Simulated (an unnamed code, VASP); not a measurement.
## AgI: VASP beside the unnamed code

Wanted: the spread between two codes on one cell, functional and k mesh. The cell is taken from a series of VASP runs on this material, whose earlier steps may have relaxed, scaled or displaced it; both programs get it as it stands.

Calculated with the unnamed code; plane waves, with VASP 6.6.1 beside it; relaxation of cell and atoms at LDA.

## 1. The structure

The structure is cubic, space group F-43m (No. 216). The conventional cell has a = 6.352 Å, b = 6.352 Å, c = 6.352 Å, α = 90.00°, β = 90.00°, γ = 90.00°. Nearest to I lie 4 Ag at 2.75 Å. Nearest to Ag lie 4 I at 2.75 Å. Farther neighbours and most contacts between anions are not listed.

As a file:

```cif
data_structure
_symmetry_space_group_name_H-M 'F-43m'
_symmetry_Int_Tables_number 216
_cell_length_a 6.3515
_cell_length_b 6.3515
_cell_length_c 6.3515
_cell_angle_alpha 90.000
_cell_angle_beta 90.000
_cell_angle_gamma 90.000
_cell_volume 256.23
loop_
_atom_site_label
_atom_site_type_symbol
_atom_site_symmetry_multiplicity
_atom_site_Wyckoff_symbol
_atom_site_fract_x
_atom_site_fract_y
_atom_site_fract_z
_atom_site_occupancy
I1 I 4 c 0.25000 0.25000 0.25000 1
Ag1 Ag 4 a 0.00000 0.00000 0.00000 1
```

## 2. VASP: relaxation of cell and atoms, LDA

The relaxed volume is the usual yardstick between codes: its relative difference is about their pressure difference at one cell divided by the bulk modulus.

Lines of VASP's logs that name or quote its potential files are left out.

Input file INCAR:

```
SYSTEM = AgI
PREC = Accurate
ENCUT = 450
EDIFF = 1E-06
NELM = 100
ISMEAR = 0
SIGMA = 0.03
LREAL = .FALSE.
ALGO = Normal
GGA = CA
NBANDS = 15
LORBIT = 11
LWAVE = .FALSE.
LCHARG = .FALSE.
KPAR = 4
IBRION = 2
NSW = 50
ISIF = 3
EDIFFG = -0.01
```

Input file POSCAR:

```
AgI
1.0
    0.0000000000      3.1757649044      3.1757649044
    3.1757649044      0.0000000000      3.1757649044
    3.1757649044      3.1757649044      0.0000000000
I Ag
1 1
Direct
    0.7500000000      0.7500000000      0.7500000000
    0.0000000000      0.0000000000      0.0000000000
```

Input file KPOINTS:

```
Automatic mesh
0
Gamma
6 6 6
0 0 0
```

The projector-augmented-wave data sets are I and Ag (LDA family, release 64).

On the command line:

```bash
$ mpirun -np 4 vasp_std
```

Numbers of over 12 decimals in the logs are rounded to 6 here.

The program printed:

```text
[banner, memory and clock lines left out]
running    4 mpi-ranks, on    1 nodes
 distrk:  each k-point on    1 cores,    4 groups
 distr:  one band on    1 cores,    1 groups

 POSCAR found type information on POSCAR I Ag
 POSCAR found :  2 types and       2 ions
 LDA part: xc-table for (Slater(with rela. corr.)+CA(PZ))
 , standard interpolation
 POSCAR, INCAR and KPOINTS ok, starting setup
 FFT: planning ... GRIDC
 FFT: planning ... GRID_SOFT
 FFT: planning ... GRID
 WAVECAR not read
 entering main loop
       N       E                     dE             d eps       ncg     rms          rms(c)
DAV:   1     0.862563600031E+02    0.86256E+02   -0.71920E+03   480   0.899E+02
DAV:   2    -0.303670855872E+01   -0.89293E+02   -0.83605E+02   550   0.196E+02
DAV:   3    -0.619817276254E+01   -0.31615E+01   -0.31541E+01   627   0.385E+01
DAV:   4    -0.624477608259E+01   -0.46603E-01   -0.46600E-01   670   0.454E+00
DAV:   5    -0.624496546358E+01   -0.18938E-03   -0.18938E-03   655   0.248E-01    0.629E+00
DAV:   6    -0.613052657452E+01    0.11444E+00   -0.35815E-01   529   0.840E+00    0.460E+00
DAV:   7    -0.612411616446E+01    0.64104E-02   -0.35428E-02   557   0.129E+00    0.197E+00
DAV:   8    -0.612171344316E+01    0.24027E-02   -0.15652E-03   578   0.319E-01    0.179E-01
DAV:   9    -0.612167098620E+01    0.42457E-04   -0.19904E-04   615   0.185E-01    0.415E-02
DAV:  10    -0.612167658152E+01   -0.55953E-05   -0.10330E-05   585   0.286E-02    0.192E-02
DAV:  11    -0.612167904602E+01   -0.24645E-05   -0.18274E-06   511   0.977E-03    0.257E-03
DAV:  12    -0.612167898105E+01    0.64967E-07   -0.30957E-07   345   0.640E-03
   1 F= -.61216790E+01 E0= -.61216790E+01  d E =-.612168E+01
 curvature:   0.00 expect dE= 0.000E+00 dE for cont linesearch  0.000E+00
 trial: gam= 0.00000 g(F)=  0.618E-48 g(S)=  0.109E-04 ort = 0.000E+00 (trialstep = 0.100E+01)
 search vector abs. value=  0.109E-04
 reached required accuracy - stopping structural energy minimisation
```

OUTCAR, selected parts (step 2):

```text
ion  position               nearest neighbor table
   1  0.750  0.750  0.750-   2 2.75   2 2.75   2 2.75   2 2.75
   2  0.000  0.000  0.000-   1 2.75   1 2.75   1 2.75   1 2.75

  LATTYP: Found a face centered cubic cell.
 ALAT       =     6.3515298088

 Subroutine GETGRP returns: Found 24 space group operations
 (whereof 24 operations were pure point group operations)

The static configuration has the point symmetry T_d .

 Found     16 irreducible k-points:

   k-points           NKPTS =     16   k-points in BZ     NKDIM =     16   number of bands    NBANDS=     15

   dimension x,y,z NGX =    32 NGY =   32 NGZ =   32
   dimension x,y,z NGXF=    64 NGYF=   64 NGZF=   64

   ENCUT  =  450.0 eV  33.07 Ry    5.75 a.u.   7.77  7.77  7.77*2*pi/ulx,y,z

   NELECT =      18.0000    total number of electrons

 k-points in reciprocal lattice and weights: Automatic mesh
   0.00000000  0.00000000  0.00000000       0.005
   0.16666667  0.00000000  0.00000000       0.037
   0.33333333  0.00000000  0.00000000       0.037
   0.50000000  0.00000000  0.00000000       0.019
   0.16666667  0.16666667  0.00000000       0.028
   0.33333333  0.16666667  0.00000000       0.111
   0.50000000  0.16666667  0.00000000       0.111
  -0.33333333  0.16666667  0.00000000       0.111
  -0.16666667  0.16666667  0.00000000       0.056
[...]
-0.33333333  0.33333333  0.16666667       0.111
  -0.33333333  0.50000000  0.16666667       0.056

 average (electrostatic) potential at core
       1 -92.9210       2 -74.6186

 E-fermi :   3.8928

 k-point     1 :       0.0000    0.0000    0.0000
  band No.  band energies     occupation
    ...
      5       0.2585      2.00000
      6       0.2585      2.00000
      7       3.6952      2.00000
      8       3.6952      2.00000
      9       3.6952      2.00000
     10       4.7868      0.00000
     11       9.2083      0.00000
     12       9.2083      0.00000
     13       9.2083      0.00000
     14      12.3972      0.00000
    ...

 k-point     2 :       0.1667    0.0000    0.0000
  band No.  band energies     occupation
    ...
      5       0.2516      2.00000
      6       0.2516      2.00000
      7       2.5128      2.00000
      8       3.4773      2.00000
      9       3.4773      2.00000
     10       5.7556      0.00000
     11       8.9630      0.00000
     12       9.5134      0.00000
     13       9.5134      0.00000
     14      12.9111      0.00000
    ...

 k-point     3 :       0.3333    0.0000    0.0000
  band No.  band energies     occupation
    ...
      5       0.2657      2.00000
      6       0.2657      2.00000
      7       1.1001      2.00000
      8       3.0653      2.00000
      9       3.0653      2.00000
     10       6.2338      0.00000
     11       9.7692      0.00000
     12       9.7692      0.00000
     13       9.8526      0.00000
     14      12.5464      0.00000
    ...

  Total       -0.0122914     -0.0122914     -0.0122914     -0.0000000     -0.0000000      0.0000000
  in kB       -0.3074229     -0.3074229     -0.3074229     -0.0000000     -0.0000000      0.0000000
  external PRESSURE =      -0.3074229 kB  Pullay stress =       0.0000000 kB

  energy-cutoff  :      450.00
  volume of cell :       64.06
      direct lattice vectors                 reciprocal lattice vectors
     0.000000000  3.175764904  3.175764904    -0.157442385  0.157442385  0.157442385
     3.175764904  0.000000000  3.175764904     0.157442385 -0.157442385  0.157442385
     3.175764904  3.175764904  0.000000000     0.157442385  0.157442385 -0.157442385

 POSITION                                       TOTAL-FORCE (eV/Angst)
 -----------------------------------------------------------------------------------
      4.76365      4.76365      4.76365        -0.000000     -0.000000      0.000000
      0.00000      0.00000      0.00000         0.000000      0.000000     -0.000000
 -----------------------------------------------------------------------------------
    total drift:                               -0.000000     -0.000000     -0.000000

  FREE ENERGIE OF THE ION-ELECTRON SYSTEM (eV)
  ---------------------------------------------------
  free  energy   TOTEN  =        -6.1216789811 eV

  energy  without entropy=       -6.1216789811  energy(sigma->0) =       -6.12167898

 reached required accuracy - stopping structural energy minimisation

 total charge
# of ion       s       p       d       tot
------------------------------------------
    1        1.502   2.756   0.044   4.302
    2        0.339   0.269   9.276   9.884
--------------------------------------------------
tot          1.840   3.026   9.319  14.185

[... 3 further parts left out ...]
```

CONTCAR:

```
AgI
   1.00000000000000
     0.0000000000000000    3.1757649043999998    3.1757649043999998
     3.1757649043999998    0.0000000000000000    3.1757649043999998
     3.1757649043999998    3.1757649043999998    0.0000000000000000
  I               Ag
     1     1
Direct
     0.7500000000000000    0.7500000000000000    0.7500000000000000
     0.0000000000000000    0.0000000000000000    0.0000000000000000
```

The run keeps the 24 symmetry operations of its start, so it cannot find a distortion of lower symmetry.

## 3. The unnamed code: relaxation of cell and atoms, LDA

The unnamed code runs on its default PAW (the set named soft_2) files.

The same cell, functional (in two slightly different forms), mesh and smearing now go to the unnamed code, which takes its cutoff from its data sets.

Input file input.yaml:

```yaml
crystal:
  lattice:
    - [0.0, 3.1757649044, 3.1757649044]
    - [3.1757649044, 0.0, 3.1757649044]
    - [3.1757649044, 3.1757649044, 0.0]
  atoms:
    - { symbol: I, position: [0.75, 0.75, 0.75] }
    - { symbol: Ag, position: [0.0, 0.0, 0.0] }
hamiltonian:
  xc: lda
  pseudopotentials: { kind: paw }
kpoints:
  mp_grid: { grid: [6, 6, 6] }
scf:
  occupations: { method: gaussian, width: 0.03 }
relax:
  f_tol: 0.01
  max_steps: 60
  cell: { stress_tol: 0.05 }
output:
  forces: true
  stress: true
```

On the command line:

```bash
$ dft run input.yaml --threads 4 --pin off --max-ram 9216MiB --backend cpu --events-out ev --progress --plain --runs-dir out
```

The program printed:

```text
Engine: dft, x86_64-unknown-linux-gnu
Pseudopotentials: kind: paw
Pseudopotential: I, paw, valence charge 17, recommended cutoff 420 eV (normal), I.paw
Pseudopotential: Ag, paw, valence charge 19, recommended cutoff 420 eV (normal), Ag.paw
Functional definition: SPW92
  exchange = slater_x
  correlation = pw_c
Crystal: 2 atoms, lattice volume = 64.058 Å³
Basis set: ecut = 420 eV, 1243 PW (Γ)
Bands: 22, of which v1, the nominal top of the filled ones, is band 18 counted from 1 (17 counted from 0)
Symmetry: 24 space group operations
Space group: F-43m (ITA 216), of the structure as read, at distance tolerance 4.0e-5 Å
k-points: 16 of 216 (time reversal used)
Non-local potential: I, projectors of the file, l = 0: 2, l = 1: 2, l = 2: 2, l = 3: 2
Non-local potential: Ag, projectors of the file, l = 0: 3, l = 1: 2, l = 2: 2, l = 3: 1
PAW form: soft (Blöchl's): semilocal exchange-correlation on the pseudo side does not see the compensation charge
PAW frozen core: I, regenerated for the run's functional, and the local potential with it (the file was generated under x = pbe(κ = 0.804, μ = 0.219515), c = pbe(β = 0.066725))
PAW frozen core: Ag, regenerated for the run's functional, and the local potential with it (the file was generated under x = pbe(κ = 0.804, μ = 0.219515), c = pbe(β = 0.066725))
PAW one-centre angular grid: I, 590 points (default); XC on 64 Gauss nodes
PAW one-centre angular grid: Ag, 590 points (default); XC on 64 Gauss nodes
Initial density: superposition of atomic densities (neutral atoms: chi_scale 0, normalization atom), corrected by the library's trained network
Initial wavefunctions: pseudopotential atomic-orbital guess
Functional: x = slater, c = lda
SCF iter   1: F=—  HF=-14814.314997 eV  |F-HF|=—  |Δ(HF+E_count)|=         —  Δρ=7.35e-3  dr2=2.64e-2  ethr=1.77e-3  ⟨swp⟩=6.7  Hψ=1748  notcnv=0
preconditioner: auto → none  [insulator: Δε(μ)=0.982 eV  Ē_g=9.750 eV  σ=0.030 eV  W_gap=1.00  n_scr=14 (ndim 8)  ℏωp=19.7 eV  f_vac=0.195  D(μ)=0.00/eV (n_scr^D=0)  ε∞_Penn≈5.1]
SCF iter   2: F=—  HF=-14814.308583 eV  |F-HF|=—  |Δ(HF+E_count)|=   6.41e-3  Δρ=3.63e-3  dr2=5.61e-3  ethr=7.33e-5  ⟨swp⟩=2.8  Hψ=831  notcnv=0
SCF iter   3: F=—  HF=-14814.307211 eV  |F-HF|=—  |Δ(HF+E_count)|=   1.37e-3  Δρ=1.63e-3  dr2=7.46e-4  ethr=1.56e-5  ⟨swp⟩=2.0  Hψ=652  notcnv=0
SCF iter   4: F=—  HF=-14814.307108 eV  |F-HF|=—  |Δ(HF+E_count)|=   1.04e-4  Δρ=5.08e-4  dr2=7.03e-5  ethr=2.07e-6  ⟨swp⟩=2.1  Hψ=410  notcnv=0
SCF iter   5: F=—  HF=-14814.307120 eV  |F-HF|=—  |Δ(HF+E_count)|=   1.24e-5  Δρ=5.31e-5  dr2=1.31e-6  ethr=1.95e-7  ⟨swp⟩=1.9  Hψ=514  notcnv=0
SCF iter   6: F=—  HF=-14814.307120 eV  |F-HF|=—  |Δ(HF+E_count)|=   1.15e-7  Δρ=1.41e-5  dr2=1.10e-7  ethr=3.65e-9  ⟨swp⟩=2.0  Hψ=479  notcnv=0
SCF iter   7: F=-14814.307120 eV  HF=-14814.307120 eV  |F-HF|=9.91e-9  |Δ(HF+E_count)|=   2.60e-8  Δρ=4.35e-6  dr2=1.20e-8  ethr=2.78e-10  ⟨swp⟩=4.3  Hψ=1142  notcnv=0
SCF 1 converged in 7 iterations: F = -14814.307120 eV  dr2 = 1.20e-8
  greatest PAW one-centre occupation: 1.002 electrons in one spin orbital (limit 2), on the Ag atom at site 1 (counted from 0), in its partial waves of l = 0
relax step   1: F+E_penalty+E_count = -14814.30711976 eV  Δ(F+E_penalty+E_count) = +0.000e0 eV  max|allowed force component| = 5.089e-17 eV/Å  Δτ_max = 0.0000 Å  P = -0.052 GPa  Ω = 64.058 Å³  (7 SCF iters, dr2 threshold 1.00e-7 eV, accepted)
[...]
relax step   2: F+E_penalty+E_count = -14814.30714988 eV  Δ(F+E_penalty+E_count) = -3.012e-5 eV  max|allowed force component| = 1.041e-17 eV/Å  Δτ_max = 0.0000 Å  P = +0.023 GPa  Ω = 63.943 Å³  energy of the carried Pulay correction = +1.961e-5 eV  (5 SCF iters, dr2 threshold 6.72e-9 eV, accepted)
[...]
relax step   3: F+E_penalty+E_count = -14814.30712661 eV  Δ(F+E_penalty+E_count) = +2.327e-5 eV  max|allowed force component| = 3.578e-18 eV/Å  Δτ_max = 0.0000 Å  P = +0.023 GPa  Ω = 63.943 Å³  stress off target by 2.29e-2 GPa  SCF on the basis re-selected at this cell (its energy is not comparable with the rows above)  (4 SCF iters)
basis re-selected at this cell: Δ(F+E_penalty+E_count) = +2.327e-5 eV, ΔP = +0.000 GPa vs the last step (what re-selecting the basis moved, of the pressure what is left beyond the Pulay correction that the steps carried, after the strain that the cell walked since its last selection, with what the two solves' SCF thresholds leave and, on support functions, any second-order correction that the steps lacked; it is no m [...]
SCF converged after 4 iterations
Free energy (F): -14814.307127 eV
Harris-Foulkes:  -14814.307127 eV  (|F-HF|=5.46e-12)
Internal energy: -14814.307127 eV  (E = F + TS)
E sigma→0 (E₀):  -14814.307127 eV
Fermi energy:    8.070188 eV
--- Per-component energies (eV) ---
  E_band       = -763.320352
  E_kinetic    = 718.911700
  E_local      = -5368.017775  (includes V_loc(G=0)·N_el)
  E_nonlocal   = 3.285522
  E_hartree    = 2540.755374
  E_xc         = -310.120023
  E_vxc        = -362.185339  (∫ρ·V_xc dr)
  E_paw        = -8432.820189  (= ΣΔE_a)
  E_vpaw       = -836.825539  (= ΣTr[D̂ρ^β])
  E_aug_tail   = 0.000338  (compensation charges beyond the density's cutoff)
  E_ewald      = -3967.808096
  E_core_change = 1.506023  (= ΣΔE_core)
  E_smearing   = -0.000000  (= −TS)
  E_closure    = -0.000000  (closes the sum)
  Σ components = -14814.307127   (vs F -14814.307127, Δ=0.00e0)
--- Forces (eV/Å), atoms counted from 1 ---
  atom   1  I      0.00000000    -0.00000000    -0.00000000
  atom   2  Ag    -0.00000000    -0.00000000    -0.00000000
  max |Σ_I F_I| component: 1.99e-17 eV/Å
--- Stress (GPa, compression-positive) ---
        0.022895      -0.000000      -0.000000
       -0.000000       0.022895       0.000000
       -0.000000       0.000000       0.022895
  P = ⅓ Tr σ = 0.0229 GPa (0.229 kbar)
--- Relaxed structure (2 steps of the walk, 2 accepted, 1 SCFs on fresh bases) ---
  F+E_penalty+E_count = -14814.30712661 eV   max|allowed force component| = 3.578e-18 eV/Å   (the final SCF, on the basis selected at the relaxed cell)
  cell:  # Å, volume = 63.9428 Å³
    - [0, 3.173855, 3.173855]
    - [3.173855, 0, 3.173855]
    - [3.173855, 3.173855, 0]
  atoms:
    - { symbol: I, position: [0.750000, 0.750000, 0.750000] }
    - { symbol: Ag, position: [0, 0, 0] }
```

Elapsed: 1.9 s, on 4 threads of Intel Xeon Platinum 8488C (Sapphire Rapids), shared host; peak memory 0.42 GiB.

## 4. Comparison

Known differences besides the potentials themselves: the two LDA forms differ slightly; both relaxations stop at a tolerance, which leaves soft axes loose, and VASP keeps its plane-wave basis; the data sets hold 36 valence electrons in the unnamed code (default PAW (the set named soft_2) files) and 18 in VASP; the cutoff is 420 eV in the unnamed code and 450 eV in VASP; VASP's log shows a relativistic correction to its local exchange, the unnamed code's none; the unnamed code adds a Pulay correction to the stress that steers its cell, VASP none. Total energies have different zeros and are not compared.

Both answers:

```tsv
quantity	unnamed code	VASP	difference
volume (Å³)	63.94	64.06	-0.18 %
edge a after relaxation, in the typed setting (Å)	4.489	4.491	-0.06 %
```

The walks stopped with 0.02 GPa left in the unnamed code and -0.03 GPa in VASP; each walk ends within a tolerance, so the volume difference is uncertain by about these residues over the bulk modulus, most in soft cells.

## 5. What came out

```json
{
  "difference in volume (relaxation of cell and atoms, LDA)": "-0.18 %"
}
```

The difference in volume is -0.18 % (relaxation of cell and atoms, LDA), within the 1.2 % picked in this series as the mark of a large difference, as far as the stopping tolerances let one tell. Such differences can come from data sets, numerical settings and the points named under the comparisons, not from the functional's error against experiment.

[Lines on the potential files, build, host, timing and source positions are cut from VASP's logs without a mark.]

[Logs are printed without paths, hosts, clocks, repeated set-up lines and the standing remarks that a program may print on its own settings, such as how far it seeks lower states.]

[Hosts, paths, dates, database ids (printed as entryN), source tags and the programs' standing remarks are cut or masked in the printed files.]
